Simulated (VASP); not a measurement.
# ScIn in VASP: notebook, part 2 of 3

VASP 6.6.1.

## (4) Work function, PBE

INCAR reads:

```
PREC     = Accurate       # precision mode
ENCUT    = 520            # plane-wave cutoff, eV
EDIFF    = 1E-7           # SCF threshold, eV
ISMEAR   = -1             # smearing method
SIGMA    = 0.05           # smearing width, eV
LREAL    = False          # projectors in reciprocal space
LASPH    = True           # aspherical terms in the spheres
NELM     = 80             # most SCF steps
ALGO     = Normal         # electronic algorithm
ISIF     = 2              # what is computed and relaxed
LWAVE    = False          # write WAVECAR
LCHARG   = False          # write CHGCAR
LDIPOL   = True         
IDIPOL   = 3            
DIPOL    = 0.5 0.5 0.500
GGA      = PE             # functional
EFIELD   = -0.1         
LVHAR    = True         
LVACPOTAV= True
```

KPOINTS reads:

```
regular mesh
0
Gamma
  8 8 1
```

POSCAR reads:

```
ScIn
1.0
    3.1949435800      0.0000000000      0.0000000000
    0.0000000000      3.1949435800      0.0000000000
    0.0000000000      0.0000000000     25.9493383500
In Sc
3 3
Direct
    0.5000000000      0.5000000000      0.2890247103
    0.5000000000      0.5000000000      0.4578049421
    0.5000000000      0.5000000000      0.6265851738
    0.0000000000      0.0000000000      0.3734148262
    0.0000000000      0.0000000000      0.5421950579
    0.0000000000      0.0000000000      0.7109752897
```

Potentials or basis: VASP PAW PBE potentials, release 64 (In_d, Sc_sv).

The run is started by

```sh
$ cat potpaw_PBE.64/In_d/POTCAR potpaw_PBE.64/Sc_sv/POTCAR > POTCAR
$ mpirun -np 1 vasp_std > vasp.out
```

OUTCAR:

```text
PREC = Accurate
   ENCUT = 520
   EDIFF = 1E-7
   ISMEAR = -1
   LREAL = False
   LASPH = True
   NELM = 80
   ISIF = 2
   GGA = PE

 ion  position               nearest neighbor table
   1  0.500  0.500  0.289-   4 3.15   4 3.15   4 3.15   4 3.15
   2  0.500  0.500  0.458-   5 3.15   5 3.15   5 3.15   5 3.15   4 3.15   4 3.15   4 3.15   4 3.15

   3  0.500  0.500  0.627-   5 3.15   6 3.15   5 3.15   6 3.15   5 3.15   6 3.15   5 3.15   6 3.15

   4  0.000  0.000  0.373-   1 3.15   2 3.15   1 3.15   2 3.15   1 3.15   2 3.15   1 3.15   2 3.15

   5  0.000  0.000  0.542-   2 3.15   2 3.15   2 3.15   2 3.15   3 3.15   3 3.15   3 3.15   3 3.15

   6  0.000  0.000  0.711-   3 3.15   3 3.15   3 3.15   3 3.15

  LATTYP: Found a simple tetragonal cell.
 ALAT       =     3.1949435800
 C/A-ratio  =     8.1220020636

  Lattice vectors:

 A1 = (   3.1949435800,   0.0000000000,   0.0000000000)
 A2 = (   0.0000000000,   3.1949435800,   0.0000000000)
 A3 = (   0.0000000000,   0.0000000000,  25.9493383500)

Analysis of symmetry for initial positions (statically):
=====================================================================
 Subroutine PRICEL returns:
 Original cell was already a primitive cell.

 Routine SETGRP: Setting up the symmetry group for a
 simple tetragonal supercell.

 Subroutine GETGRP returns: Found  8 space group operations
 (whereof  8 operations were pure point group operations)
 out of a pool of 16 trial point group operations.

The static configuration has the point symmetry C_4v.

Analysis of symmetry for dynamics (positions and initial velocities):
=====================================================================
 An external electric field (EFIELD) may reduce the allowed symmetry operations
 Subroutine PRICEL returns:
 Original cell was already a primitive cell.

 Routine SETGRP: Setting up the symmetry group for a
 simple tetragonal supercell.

 Subroutine GETGRP returns: Found  8 space group operations
 (whereof  8 operations were pure point group operations)
 out of a pool of 16 trial point group operations.

The dynamic configuration has the point symmetry C_4v.

 Subroutine INISYM returns: Found  8 space group operations
 (whereof  8 operations are pure point group operations),
 and found     1 'primitive' translations

----------------------------------------------------------------------------------------

                                     Primitive cell

  volume of cell :     264.8821

  direct lattice vectors                    reciprocal lattice vectors
     3.194943580  0.000000000  0.000000000     0.312994573  0.000000000  0.000000000
     0.000000000  3.194943580  0.000000000     0.000000000  0.312994573  0.000000000
     0.000000000  0.000000000 25.949338350     0.000000000  0.000000000  0.038536628

  length of vectors
     3.194943580  3.194943580 25.949338350     0.312994573  0.312994573  0.038536628

  position of ions in fractional coordinates (direct lattice)
     0.500000000  0.500000000  0.289024710
     0.500000000  0.500000000  0.457804942
     0.500000000  0.500000000  0.626585174
     0.000000000  0.000000000  0.373414826
     0.000000000  0.000000000  0.542195058
     0.000000000  0.000000000  0.710975290

[... 45 lines left out ...]
  0.500000  0.125000  0.000000      4.000000
  0.250000  0.250000  0.000000      4.000000
  0.375000  0.250000  0.000000      8.000000
  0.500000  0.250000  0.000000      4.000000
  0.375000  0.375000  0.000000      4.000000
  0.500000  0.375000  0.000000      4.000000
  0.500000  0.500000  0.000000      1.000000
   k-points           NKPTS =     15   k-points in BZ     NKDIM =     15   number of bands    NBANDS=     43
   number of dos      NEDOS =    301   number of ions     NIONS =      6
   total plane-waves  NPLWV = 112896
   dimension x,y,z NGX =    24 NGY =   24 NGZ =  196
   dimension x,y,z NGXF=    48 NGYF=   48 NGZF=  392
   ions per type =               3   3
   NGX,Y,Z   is equivalent  to a cutoff of  12.49, 12.49, 12.56 a.u.
   NGXF,Y,Z  is equivalent  to a cutoff of  24.98, 24.98, 25.11 a.u.
 SYSTEM =  unknown system
   PREC   = accura    normal or accurate (medium, high low for compatibility)
   ISTART =      0    job   : 0-new  1-cont  2-samecut
   ICHARG =      2    charge: 1-file 2-atom 10-const
   ISPIN  =      1    spin polarized calculation?
   LNONCOLLINEAR =      F non collinear calculations
   LSORBIT =      F    spin-orbit coupling
   LASPH  =      T    aspherical Exc in radial PAW
   ENCUT  =  520.0 eV  38.22 Ry    6.18 a.u.   5.94  5.94 48.25*2*pi/ulx,y,z
   NELM   =     80;   NELMIN=  2; NELMDL= -5     # of ELM steps
   EDIFF  = 0.1E-06   stopping-criterion for ELM
   LREAL  =      F    real-space projection
   EDIFFG = 0.1E-05   stopping-criterion for IOM
   NSW    =      0    number of steps for IOM
   IBRION =     -1    ionic relax: 0-MD 1-quasi-New 2-CG
   NFREE  =      0    steps in history (QN), initial steepest desc. (CG)
   ISIF   =      2    stress and relaxation
   ISYM   =      2    0-nonsym 1-usesym 2-fastsym
   POTIM  = 0.5000    time-step for ionic-motion
   TEBEG  =    0.0;   TEEND  =   0.0 temperature during run
   PSTRESS=    0.0 pullay stress
   NELECT =      72.0000    total number of electrons
   NUPDOWN=      -1.0000    fix difference up-down
   EMIN   =  10.00;   EMAX   =-10.00  energy-range for DOS
   EFERMI =   0.00;   METHOD = LEGACY
   ISMEAR =    -1;   SIGMA  =   0.05  broadening in eV -4-tet -1-fermi 0-gaus
   EFERMI_NEDOS =   21; number of points for ismear=-14 and -15
   IALGO  =     38    algorithm
   IMIX   =      4    mixing-type and parameters
     AMIX     =   0.40;   BMIX     =  1.00
     AMIX_MAG =   1.60;   BMIX_MAG =  1.00
  volume/ion in A,a.u.               =      44.15       297.92
  Fermi-wavevector in a.u.,A,eV,Ry     =   1.060477  2.004012 15.301281  1.124612
  Thomas-Fermi vector in A             =   2.195860
   LORBIT       =      0    0 simple, 1 ext, 2 COOP (PROOUT), +10 PAW based schemes
   GGA     = PE    functional components
   LHFCALC =     F    Hartree Fock is set to
   AEXX    =    0.0000 exact exchange contribution
   IVDW    =     0    specifies the selected vdW correction
   LEPSILON=     F    determine dielectric tensor
   LRPA    =     F    only Hartree local field effects (RPA)
 non-spin polarized calculation
  energy-cutoff  :      520.00
  volume of cell :      264.88
 maximum number of plane-waves:      7216
 NGX is ok and might be reduce to    24
   NGX = 11   NGY = 11   NGZ = 97

 number of electron      72.0000027 magnetization

 dipolmoment           0.000000      0.000000     -0.109845 electrons x Angstroem

 Free energy of the ion-electron system (eV)
  ---------------------------------------------------
  ext. energy  EPLUGINS =         0.00000000
  ---------------------------------------------------
  free energy    TOTEN  =       -27.21927097 eV

  energy without entropy =      -27.15576834  energy(sigma->0) =      -27.18751965

 E-fermi :   1.5936     XC(G=0):  -6.1834

 val. band max:        1.5710225912   @ k =   0.1250   0.0000   0.0000
 cond. band min:       1.6028071734   @ k =   0.5000   0.0000   0.0000
 fundamental gap:      0.0317845823
 Fermi energy:         1.5936037095

 k-point     1 :       0.0000    0.0000    0.0000
  band No.  band energies     occupation
      1     -48.4421      2.00000
      2     -48.1484      2.00000
      3     -48.1288      2.00000
      4     -27.1871      2.00000
      5     -26.8827      2.00000
      6     -26.8827      2.00000
[... 679 lines left out ...]
     42       2.9740      0.00000
     43       3.6356      0.00000

------------------------ aborting loop because EDIFF is reached ----------------------------------------

  FORCE on cell =-STRESS in cart. coord.  units (eV):
  Direction    XX          YY          ZZ          XY          YZ          ZX
  --------------------------------------------------------------------------------------
  -------------------------------------------------------------------------------------
  Total       -0.0601054     -0.0601054     -0.7532510      0.0000000      0.0000000      0.0000000
  in kB       -0.3635563     -0.3635563     -4.5561461      0.0000000      0.0000000      0.0000000
  external PRESSURE =      -1.7610862 kB  Pullay stress =       0.0000000 kB

 VOLUME and BASIS-vectors are now :
 -----------------------------------------------------------------------------
  energy-cutoff  :      520.00
  volume of cell :      264.88
      direct lattice vectors                 reciprocal lattice vectors
     3.194943580  0.000000000  0.000000000     0.312994573  0.000000000  0.000000000
     0.000000000  3.194943580  0.000000000     0.000000000  0.312994573  0.000000000
     0.000000000  0.000000000 25.949338350     0.000000000  0.000000000  0.038536628

 POSITION                                       TOTAL-FORCE (eV/Angst)
 -----------------------------------------------------------------------------------
      1.59747      1.59747      7.50000        -0.000000      0.000000      0.085398
      1.59747      1.59747     11.87974        -0.000000      0.000000      0.005449
      1.59747      1.59747     16.25947        -0.000000      0.000000      0.100636
      0.00000      0.00000      9.68987        -0.000000      0.000000     -0.081485
      0.00000      0.00000     14.06960         0.000000      0.000000      0.047567
      0.00000      0.00000     18.44934         0.000000      0.000000     -0.157565
 -----------------------------------------------------------------------------------
    total drift:                                0.000000     -0.000000     -0.000264

  FREE ENERGIE OF THE ION-ELECTRON SYSTEM (eV)
  ---------------------------------------------------
  free  energy   TOTEN  =       -27.2192709658 eV

  energy  without entropy=      -27.1557683385  energy(sigma->0) =      -27.18751965
```

Wall time 11 min (1 thread of Intel Xeon Platinum 8259CL at 2.50GHz (Skylake/Cascade Lake), shared host); peak memory 0.41 GiB.

What came out:

* Free energy: -27.2193 eV
* Largest force: 0.158 eV/Å
* Band gap on the k mesh: none (metal or under the smearing width)

Forces on the atoms (eV/Å):
```
In   0.000  0.000  0.085
In   0.000  0.000  0.005
In   0.000  0.000  0.101
Sc   0.000  0.000 -0.081
Sc   0.000  0.000  0.048
Sc   0.000  0.000 -0.158
```

## (5) Work function, PBE

INCAR: that of step 4 with these lines changed.

```diff
@@ -16,3 +16,3 @@
 GGA      = PE             # functional
-EFIELD   = -0.1         
+EFIELD   = 0            
 LVHAR    = True
```

KPOINTS is that of step 4.

POSCAR is that of step 4.

Potentials or basis: VASP PAW PBE potentials, release 64 (In_d, Sc_sv).

The run is started by

```sh
$ cat potpaw_PBE.64/In_d/POTCAR potpaw_PBE.64/Sc_sv/POTCAR > POTCAR
$ mpirun -np 1 vasp_std > vasp.out
```

OUTCAR:

```text
PREC = Accurate
   ENCUT = 520
   EDIFF = 1E-7
   ISMEAR = -1
   LREAL = False
   LASPH = True
   NELM = 80
   ISIF = 2
   GGA = PE

 ion  position               nearest neighbor table
   1  0.500  0.500  0.289-   4 3.15   4 3.15   4 3.15   4 3.15
   2  0.500  0.500  0.458-   5 3.15   5 3.15   5 3.15   5 3.15   4 3.15   4 3.15   4 3.15   4 3.15

   3  0.500  0.500  0.627-   5 3.15   6 3.15   5 3.15   6 3.15   5 3.15   6 3.15   5 3.15   6 3.15

   4  0.000  0.000  0.373-   1 3.15   2 3.15   1 3.15   2 3.15   1 3.15   2 3.15   1 3.15   2 3.15

   5  0.000  0.000  0.542-   2 3.15   2 3.15   2 3.15   2 3.15   3 3.15   3 3.15   3 3.15   3 3.15

   6  0.000  0.000  0.711-   3 3.15   3 3.15   3 3.15   3 3.15

  LATTYP: Found a simple tetragonal cell.
 ALAT       =     3.1949435800
 C/A-ratio  =     8.1220020636

  Lattice vectors:

 A1 = (   3.1949435800,   0.0000000000,   0.0000000000)
 A2 = (   0.0000000000,   3.1949435800,   0.0000000000)
 A3 = (   0.0000000000,   0.0000000000,  25.9493383500)

Analysis of symmetry for initial positions (statically):
=====================================================================
 Subroutine PRICEL returns:
 Original cell was already a primitive cell.

 Routine SETGRP: Setting up the symmetry group for a
[... 180 lines left out ...]
      1     -48.4537      2.00000
      2     -48.1597      2.00000
      3     -48.1401      2.00000
      4     -27.1975      2.00000
      5     -26.8946      2.00000
      6     -26.8946      2.00000
[... 679 lines left out ...]
     42       2.9620      0.00000
     43       3.6243      0.00000

------------------------ aborting loop because EDIFF is reached ----------------------------------------

  FORCE on cell =-STRESS in cart. coord.  units (eV):
  Direction    XX          YY          ZZ          XY          YZ          ZX
  --------------------------------------------------------------------------------------
  -------------------------------------------------------------------------------------
  Total       -0.0696684     -0.0696684     -0.7693932      0.0000000     -0.0000000      0.0000000
  in kB       -0.4213992     -0.4213992     -4.6537840      0.0000000     -0.0000000      0.0000000
  external PRESSURE =      -1.8321942 kB  Pullay stress =       0.0000000 kB

 VOLUME and BASIS-vectors are now :
 -----------------------------------------------------------------------------
  energy-cutoff  :      520.00
  volume of cell :      264.88
      direct lattice vectors                 reciprocal lattice vectors
     3.194943580  0.000000000  0.000000000     0.312994573  0.000000000  0.000000000
     0.000000000  3.194943580  0.000000000     0.000000000  0.312994573  0.000000000
     0.000000000  0.000000000 25.949338350     0.000000000  0.000000000  0.038536628

 POSITION                                       TOTAL-FORCE (eV/Angst)
 -----------------------------------------------------------------------------------
      1.59747      1.59747      7.50000         0.000000      0.000000      0.092026
      1.59747      1.59747     11.87974         0.000000     -0.000000      0.008075
      1.59747      1.59747     16.25947         0.000000     -0.000000      0.104106
      0.00000      0.00000      9.68987         0.000000     -0.000000     -0.088162
      0.00000      0.00000     14.06960         0.000000     -0.000000      0.042008
      0.00000      0.00000     18.44934         0.000000     -0.000000     -0.158052
 -----------------------------------------------------------------------------------
    total drift:                                0.000000     -0.000000     -0.001317

  FREE ENERGIE OF THE ION-ELECTRON SYSTEM (eV)
  ---------------------------------------------------
  free  energy   TOTEN  =       -27.2125911258 eV

  energy  without entropy=      -27.1488958755  energy(sigma->0) =      -27.18074350

 vacuum level on the upper side and lower side of the slab         5.350         5.771
```

OSZICAR:

```text
N       E                     dE             d eps       ncg     rms          rms(c)
DAV:   1     0.121534440459E+04    0.12153E+04   -0.33091E+04  1346   0.177E+03
DAV:   2     0.123468168247E+03   -0.10919E+04   -0.10817E+04  1594   0.669E+02
DAV:   3    -0.212729558646E+02   -0.14474E+03   -0.14299E+03  1746   0.320E+02
DAV:   4    -0.306883452748E+02   -0.94154E+01   -0.93547E+01  1932   0.806E+01
[... 30 lines left out ...]
DAV:  35    -0.272125984809E+02    0.20823E-05   -0.10627E-06  1220   0.372E-03    0.418E-02
DAV:  36    -0.272125923309E+02    0.61500E-05   -0.13041E-05  1780   0.104E-02    0.227E-02
DAV:  37    -0.272125914256E+02    0.90539E-06   -0.16704E-06  1326   0.444E-03    0.169E-02
DAV:  38    -0.272125911780E+02    0.24759E-06   -0.21790E-07  1100   0.230E-03    0.148E-02
DAV:  39    -0.272125911258E+02    0.52152E-07   -0.22001E-07  1041   0.209E-03
   1 F= -.27212591E+02 E0= -.27180744E+02  d E =-.636953E-01
```

It took 6.5 min on 1 thread of Intel Xeon Platinum 8259CL at 2.50GHz (Skylake/Cascade Lake), shared host; peak memory 0.4 GiB.

Results:

- Free energy: -27.2126 eV
- Largest force: 0.158 eV/Å
- Band gap on the k mesh: none (metal or under the smearing width)
- Work function of the upper face: 3.77 eV
- Work function of the lower face: 4.19 eV

Forces on the atoms (eV/Å):
```
In   0.000  0.000  0.092
In   0.000  0.000  0.008
In   0.000  0.000  0.104
Sc   0.000  0.000 -0.088
Sc   0.000  0.000  0.042
Sc   0.000  0.000 -0.158
```

Levels at points of the mesh, in eV from the Fermi level:
```csv
k point,band 34,band 35,band 36,band 37,band 38,band 39
"(0.00, 0.00, 0.00)",-0.17,-0.13,-0.10,-0.08,0.27,0.77
"(0.50, 0.00, 0.00)",-1.33,-1.12,-0.42,0.01,0.18,0.19
"(0.50, 0.50, 0.00)",-1.34,-0.63,-0.63,-0.35,0.88,0.91
```

(Continued in part 3 of 3.)
